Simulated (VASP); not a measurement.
# MgRh (Pm-3m) in VASP: settings compared, part 2 of 3

VASP 6.6.1. Earlier steps stand in the parts before.

### Step 3. Single point, LDA

This run uses another cell than the first one, of 14.17 Å³/atom, 1.002 times its volume.

File INCAR:

```
SYSTEM = MgRh
PREC = Accurate ; ENCUT = 520
EDIFF = 1E-7 ; ISMEAR = -1
SIGMA = 0.1 ; LREAL = .False.
LASPH = .True. ; NELM = 60
ALGO = Normal ; ISIF = 2
LWAVE = .False. ; LCHARG = .True.
LELF = .True. ; LVHAR = .True.
NBANDS = 16
```

File KPOINTS:

```
Automatic mesh
0
Gamma
  7 7 7
  0 0 0
```

File POSCAR:

```
MgRh
1.0
    3.0488978674      0.0000000000      0.0000000000
    0.0000000000      3.0488978674      0.0000000000
    0.0000000000      0.0000000000      3.0488978674
Mg Rh
1 1
Direct
    0.0000000000      0.0000000000      0.0000000000
    0.5000000000      0.5000000000      0.5000000000
```

Potentials or basis: VASP PAW LDA potentials, release 64 (Mg, Rh_pv).

Command:

```console
$ cat potpaw_LDA.64/Mg/POTCAR potpaw_LDA.64/Rh_pv/POTCAR > POTCAR
$ mpirun -np 1 vasp_std > vasp.out
```

OUTCAR:

```text
SYSTEM = MgRh
   PREC = Accurate
   ENCUT = 520
   EDIFF = 1E-7
   ISMEAR = -1
   LREAL = .False.
   LASPH = .True.
   NELM = 60
   ISIF = 2

 ion  position               nearest neighbor table
   1  0.000  0.000  0.000-   2 2.64   2 2.64   2 2.64   2 2.64   2 2.64   2 2.64   2 2.64   2 2.64

   2  0.500  0.500  0.500-   1 2.64   1 2.64   1 2.64   1 2.64   1 2.64   1 2.64   1 2.64   1 2.64

  LATTYP: Found a simple cubic cell.
 ALAT       =     3.0488978674

  Lattice vectors:

 A1 = (   3.0488978674,   0.0000000000,   0.0000000000)
 A2 = (   0.0000000000,   3.0488978674,   0.0000000000)
 A3 = (   0.0000000000,   0.0000000000,   3.0488978674)

Analysis of symmetry for initial positions (statically):
=====================================================================
 Subroutine PRICEL returns:
 Original cell was already a primitive cell.

 Routine SETGRP: Setting up the symmetry group for a
 simple cubic supercell.

 Subroutine GETGRP returns: Found 48 space group operations
 (whereof 48 operations were pure point group operations)
 out of a pool of 48 trial point group operations.

The static configuration has the point symmetry O_h .

Analysis of symmetry for dynamics (positions and initial velocities):
=====================================================================
 Subroutine PRICEL returns:
 Original cell was already a primitive cell.

 Routine SETGRP: Setting up the symmetry group for a
 simple cubic supercell.

 Subroutine GETGRP returns: Found 48 space group operations
 (whereof 48 operations were pure point group operations)
 out of a pool of 48 trial point group operations.

The dynamic configuration has the point symmetry O_h .

 Subroutine INISYM returns: Found 48 space group operations
 (whereof 48 operations are pure point group operations),
 and found     1 'primitive' translations

----------------------------------------------------------------------------------------

                                     Primitive cell

  volume of cell :      28.3419

  direct lattice vectors                    reciprocal lattice vectors
     3.048897867  0.000000000  0.000000000     0.327987372  0.000000000  0.000000000
     0.000000000  3.048897867  0.000000000     0.000000000  0.327987372  0.000000000
     0.000000000  0.000000000  3.048897867     0.000000000  0.000000000  0.327987372

  length of vectors
     3.048897867  3.048897867  3.048897867     0.327987372  0.327987372  0.327987372

  position of ions in fractional coordinates (direct lattice)
     0.000000000  0.000000000  0.000000000
     0.500000000  0.500000000  0.500000000

  ion indices of the primitive-cell ions
   primitive index   ion index
                 1           1
                 2           2

----------------------------------------------------------------------------------------

 KPOINTS: Automatic mesh

Automatic generation of k-mesh.
 Grid dimensions read from file:
 generate k-points for:    7    7    7

 Generating k-lattice:

  Cartesian coordinates                     Fractional coordinates (reciprocal lattice)
     0.046855339  0.000000000  0.000000000     0.142857143  0.000000000  0.000000000
     0.000000000  0.046855339  0.000000000     0.000000000  0.142857143  0.000000000
     0.000000000  0.000000000  0.046855339     0.000000000  0.000000000  0.142857143

  Length of vectors
     0.046855339  0.046855339  0.046855339

  Shift w.r.t. Gamma in fractional coordinates (k-lattice)
     0.000000000  0.000000000  0.000000000

 Subroutine IBZKPT returns following result:
 ===========================================

 Found     20 irreducible k-points:

 Following reciprocal coordinates:
            Coordinates               Weight
  0.000000  0.000000  0.000000      1.000000
  0.142857  0.000000  0.000000      6.000000
  0.285714  0.000000  0.000000      6.000000
  0.428571  0.000000  0.000000      6.000000
  0.142857  0.142857  0.000000     12.000000
  0.285714  0.142857  0.000000     24.000000
[... 12 lines left out ...]
  0.428571  0.428571  0.285714     24.000000
  0.428571  0.428571  0.428571      8.000000
   k-points           NKPTS =     20   k-points in BZ     NKDIM =     20   number of bands    NBANDS=     16
   number of dos      NEDOS =    301   number of ions     NIONS =      2
   total plane-waves  NPLWV =  13824
   dimension x,y,z NGX =    24 NGY =   24 NGZ =   24
   dimension x,y,z NGXF=    48 NGYF=   48 NGZF=   48
   ions per type =               1   1
   NGX,Y,Z   is equivalent  to a cutoff of  13.09, 13.09, 13.09 a.u.
   NGXF,Y,Z  is equivalent  to a cutoff of  26.17, 26.17, 26.17 a.u.
 SYSTEM =  MgRh
   PREC   = accura    normal or accurate (medium, high low for compatibility)
   ISTART =      0    job   : 0-new  1-cont  2-samecut
   ICHARG =      2    charge: 1-file 2-atom 10-const
   ISPIN  =      1    spin polarized calculation?
   LNONCOLLINEAR =      F non collinear calculations
   LSORBIT =      F    spin-orbit coupling
   LASPH  =      T    aspherical Exc in radial PAW
   ENCUT  =  520.0 eV  38.22 Ry    6.18 a.u.   5.67  5.67  5.67*2*pi/ulx,y,z
   NELM   =     60;   NELMIN=  2; NELMDL= -5     # of ELM steps
   EDIFF  = 0.1E-06   stopping-criterion for ELM
   LREAL  =      F    real-space projection
   EDIFFG = 0.1E-05   stopping-criterion for IOM
   NSW    =      0    number of steps for IOM
   IBRION =     -1    ionic relax: 0-MD 1-quasi-New 2-CG
   NFREE  =      0    steps in history (QN), initial steepest desc. (CG)
   ISIF   =      2    stress and relaxation
   ISYM   =      2    0-nonsym 1-usesym 2-fastsym
   POTIM  = 0.5000    time-step for ionic-motion
   TEBEG  =    0.0;   TEEND  =   0.0 temperature during run
   PSTRESS=    0.0 pullay stress
   NELECT =      17.0000    total number of electrons
   NUPDOWN=      -1.0000    fix difference up-down
   EMIN   =  10.00;   EMAX   =-10.00  energy-range for DOS
   EFERMI =   0.00;   METHOD = LEGACY
   ISMEAR =    -1;   SIGMA  =   0.10  broadening in eV -4-tet -1-fermi 0-gaus
   EFERMI_NEDOS =   21; number of points for ismear=-14 and -15
   IALGO  =     38    algorithm
   IMIX   =      4    mixing-type and parameters
     AMIX     =   0.40;   BMIX     =  1.00
     AMIX_MAG =   1.60;   BMIX_MAG =  1.00
  volume/ion in A,a.u.               =      14.17        95.63
  Fermi-wavevector in a.u.,A,eV,Ry     =   1.380644  2.609038 25.935110  1.906177
  Thomas-Fermi vector in A             =   2.505502
   LORBIT       =      0    0 simple, 1 ext, 2 COOP (PROOUT), +10 PAW based schemes
   GGA     = CA    functional components
   LHFCALC =     F    Hartree Fock is set to
   AEXX    =    0.0000 exact exchange contribution
   IVDW    =     0    specifies the selected vdW correction
   LEPSILON=     F    determine dielectric tensor
   LRPA    =     F    only Hartree local field effects (RPA)
 non-spin polarized calculation
  energy-cutoff  :      520.00
  volume of cell :       28.34
 maximum number of plane-waves:       776
 NGX is ok and might be reduce to    24
   NGX = 11   NGY = 11   NGZ = 11

 number of electron      17.0000001 magnetization

 Free energy of the ion-electron system (eV)
  ---------------------------------------------------
  ext. energy  EPLUGINS =         0.00000000
  ---------------------------------------------------
  free energy    TOTEN  =       -11.51790201 eV

  energy without entropy =      -11.47185532  energy(sigma->0) =      -11.49487867

 E-fermi :   7.1464     XC(G=0): -12.2428

 val. band max:        7.1350186517   @ k =   0.4286   0.4286   0.0000
 cond. band min:       7.2548131700   @ k =   0.4286   0.2857   0.1429
 fundamental gap:      0.1197945183
 Fermi energy:         7.1464176642

 k-point     1 :       0.0000    0.0000    0.0000
  band No.  band energies     occupation
      1     -37.9988      2.00000
      2     -37.9988      2.00000
      3     -37.9988      2.00000
      4      -0.1929      2.00000
      5       3.8748      2.00000
      6       3.8748      2.00000
[... 8 lines left out ...]
     15      24.5595      0.00000
     16      27.7728      0.00000
[... 343 lines left out ...]
 k-point    20 :       0.4286    0.4286    0.4286
  band No.  band energies     occupation
      1     -38.0855      2.00000
      2     -38.0853      2.00000
      3     -38.0853      2.00000
      4       3.6842      2.00000
      5       3.8566      2.00000
      6       3.8566      2.00000
[... 8 lines left out ...]
     15      17.2370      0.00000
     16      19.2699      0.00000

------------------------ aborting loop because EDIFF is reached ----------------------------------------

  FORCE on cell =-STRESS in cart. coord.  units (eV):
  Direction    XX          YY          ZZ          XY          YZ          ZX
  --------------------------------------------------------------------------------------
  -------------------------------------------------------------------------------------
  Total       -0.0520190     -0.0520190     -0.0520190     -0.0000000     -0.0000000      0.0000000
  in kB       -2.9406535     -2.9406535     -2.9406535     -0.0000000     -0.0000000      0.0000000
  external PRESSURE =      -2.9406535 kB  Pullay stress =       0.0000000 kB

 VOLUME and BASIS-vectors are now :
 -----------------------------------------------------------------------------
  energy-cutoff  :      520.00
  volume of cell :       28.34
      direct lattice vectors                 reciprocal lattice vectors
     3.048897867  0.000000000  0.000000000     0.327987372  0.000000000  0.000000000
     0.000000000  3.048897867  0.000000000     0.000000000  0.327987372  0.000000000
     0.000000000  0.000000000  3.048897867     0.000000000  0.000000000  0.327987372

 POSITION                                       TOTAL-FORCE (eV/Angst)
 -----------------------------------------------------------------------------------
      0.00000      0.00000      0.00000         0.000000      0.000000      0.000000
      1.52445      1.52445      1.52445         0.000000      0.000000      0.000000
 -----------------------------------------------------------------------------------
    total drift:                                0.000000     -0.000000     -0.000000

  FREE ENERGIE OF THE ION-ELECTRON SYSTEM (eV)
  ---------------------------------------------------
  free  energy   TOTEN  =       -11.5179020110 eV

  energy  without entropy=      -11.4718553235  energy(sigma->0) =      -11.49487867
```

OSZICAR:

```text
N       E                     dE             d eps       ncg     rms          rms(c)
DAV:   1     0.123756593465E+03    0.12376E+03   -0.99477E+03   680   0.103E+03
DAV:   2    -0.997240474067E+01   -0.13373E+03   -0.12698E+03   720   0.303E+02
DAV:   3    -0.118413612020E+02   -0.18690E+01   -0.18663E+01   760   0.387E+01
DAV:   4    -0.118524910873E+02   -0.11130E-01   -0.11129E-01   792   0.307E+00
DAV:   5    -0.118526663196E+02   -0.17523E-03   -0.17523E-03   776   0.383E-01    0.626E+00
DAV:   6    -0.116170734922E+02    0.23559E+00   -0.11859E+00   672   0.122E+01    0.190E+00
DAV:   7    -0.115339494069E+02    0.83124E-01   -0.16147E-01   664   0.476E+00    0.134E+00
DAV:   8    -0.115181817277E+02    0.15768E-01   -0.92711E-03   784   0.863E-01    0.835E-02
DAV:   9    -0.115179240180E+02    0.25771E-03   -0.24577E-04   904   0.128E-01    0.450E-02
DAV:  10    -0.115179021342E+02    0.21884E-04   -0.72989E-06   784   0.241E-02    0.319E-03
DAV:  11    -0.115179020157E+02    0.11856E-06   -0.22641E-07   800   0.490E-03    0.906E-04
DAV:  12    -0.115179020110E+02    0.46293E-08   -0.19018E-08   432   0.154E-03
   1 F= -.11517902E+02 E0= -.11494879E+02  d E =-.460467E-01
```

It took 5.5 s on 1 thread of Intel Xeon 6975P-C, shared host; peak memory 0.13 GiB.

What came out:

| Quantity | Value |
| --- | --- |
| Free energy | -11.5179 eV |
| Pressure | -0.3 GPa |

Levels at points of the mesh, in eV from the Fermi level:
| k point | band 5 | band 6 | band 7 | band 8 | band 9 | band 10 | band 11 | band 12 | band 13 | band 14 |
| --- | --- | --- | --- | --- | --- | --- | --- | --- | --- | --- |
| (0.00, 0.00, 0.00) | -3.27 | -3.27 | -0.33 | -0.33 | -0.33 | 8.44 | 8.44 | 8.44 | 11.71 | 11.71 |

### Step 4. Single point, PBEsol

This run uses another cell than the first one, of 14.67 Å³/atom, 1.038 times its volume.

File INCAR:

```
ALGO = Normal ; EDIFF = 1E-6
ENCUT = 520 ; GGA = PS
ISIF = 2 ; ISMEAR = -1
LASPH = T ; LCHARG = T
LELF = T ; LREAL = F
LVHAR = T ; LWAVE = F
NBANDS = 16 ; NELM = 60
PREC = Accurate ; SIGMA = 0.1
```

File KPOINTS:

```
k-points
0
Gamma
  7 7 7
```

File POSCAR:

```
MgRh
1.0
    3.0843489508      0.0000000000      0.0000000000
    0.0000000000      3.0843489508      0.0000000000
    0.0000000000      0.0000000000      3.0843489508
Mg Rh
1 1
Direct
    0.0000000000      0.0000000000      0.0000000000
    0.5000000000      0.5000000000      0.5000000000
```

Potentials or basis: VASP PAW PBE potentials, release 64 (Mg, Rh_pv).

Command:

```console
$ cat potpaw_PBE.64/Mg/POTCAR potpaw_PBE.64/Rh_pv/POTCAR > POTCAR
$ mpirun -np 1 vasp_std > vasp.out
```

It took 6.3 s on 1 thread of Intel Xeon 6975P-C, shared host; peak memory 0.14 GiB.

It converged, with:

```yaml
Free_energy: -10.6448 eV
Pressure: 0.1 GPa
```

Levels at points of the mesh, in eV from the Fermi level:
```
           k point  band 7  band 8  band 9  band 10  band 11  band 12
(0.00, 0.00, 0.00)   -0.31   -0.31   -0.31     8.30     8.30     8.30
```

Caveat: the PAW data sets were made with another functional, which shifts forces and pressure a little.

### Step 5. Relaxation of cell and atoms, PBEsol

This run uses another cell than the first one, of 14.88 Å³/atom, 1.053 times its volume.

File INCAR:

```
  ALGO = Normal
  EDIFF = 1E-6
  EDIFFG = -0.01
  ENCUT = 600
  GGA = PS
  IBRION = 2
  ISIF = 3
  ISMEAR = -1
  LASPH = T
  LCHARG = F
  LREAL = F
  LWAVE = F
  NELM = 80
  NSW = 80
  PREC = Accurate
  SIGMA = 0.1
```

KPOINTS is that of step 4.

File POSCAR:

```
MgRh
1.0
    3.0992000000      0.0000000000      0.0000000000
    0.0000000000      3.0992000000      0.0000000000
    0.0000000000      0.0000000000      3.0992000000
Mg Rh
1 1
Direct
    0.0000000000      0.0000000000      0.0000000000
    0.5000000000      0.5000000000      0.5000000000
```

Command:

```console
$ cat potpaw_PBE.64/Mg/POTCAR potpaw_PBE.64/Rh_pv/POTCAR > POTCAR
$ mpirun -np 1 vasp_std > vasp.out
```

Wall time 19 s (1 thread of Intel Xeon 6975P-C, shared host); peak memory 0.17 GiB.

Results (log left out):

```
Free energy                            : -10.6454 eV
Relaxed volume                         : 14.68 Å³/atom
Relaxed cell                           : a = 3.085 Å, b = 3.085 Å, c = 3.085 Å, α = 90.00°, β = 90.00°, γ = 90.00°
Space group after relaxing (to 0.05 Å) : Pm-3m (No. 221)
Energy gained by relaxing              : 1.1 meV/atom
Ionic steps                            : 3
Pressure after relaxing                : 0.1 GPa
```

The path:
| step | energy change (eV) | largest force (eV/Å) | pressure (GPa) | volume (Å³) |
| --- | --- | --- | --- | --- |
| 1 | 0.0000 | 0.0000 | -1.74 | 29.77 |
| 2 | -0.0012 | 0.0000 | 1.26 | 29.08 |
| 3 | -0.0023 | 0.0000 | 0.07 | 29.36 |

Final structure:
```
Mg Rh
1.0
     3.08484    0.00000    0.00000
     0.00000    3.08484    0.00000
     0.00000    0.00000    3.08484
Mg Rh
1 1
Direct
  0.00000 0.00000 0.00000
  0.50000 0.50000 0.50000
```

Levels at points of the mesh, in eV from the Fermi level:
```tsv
k point	band 6	band 7	band 8	band 9	band 10	band 11	band 12
(0.00, 0.00, 0.00)	-3.09	-0.31	-0.31	-0.31	8.30	8.30	8.30
```

Caveat: the PAW data sets were made with another functional, which shifts forces and pressure a little.

(Part 2 of 3 ends here.)
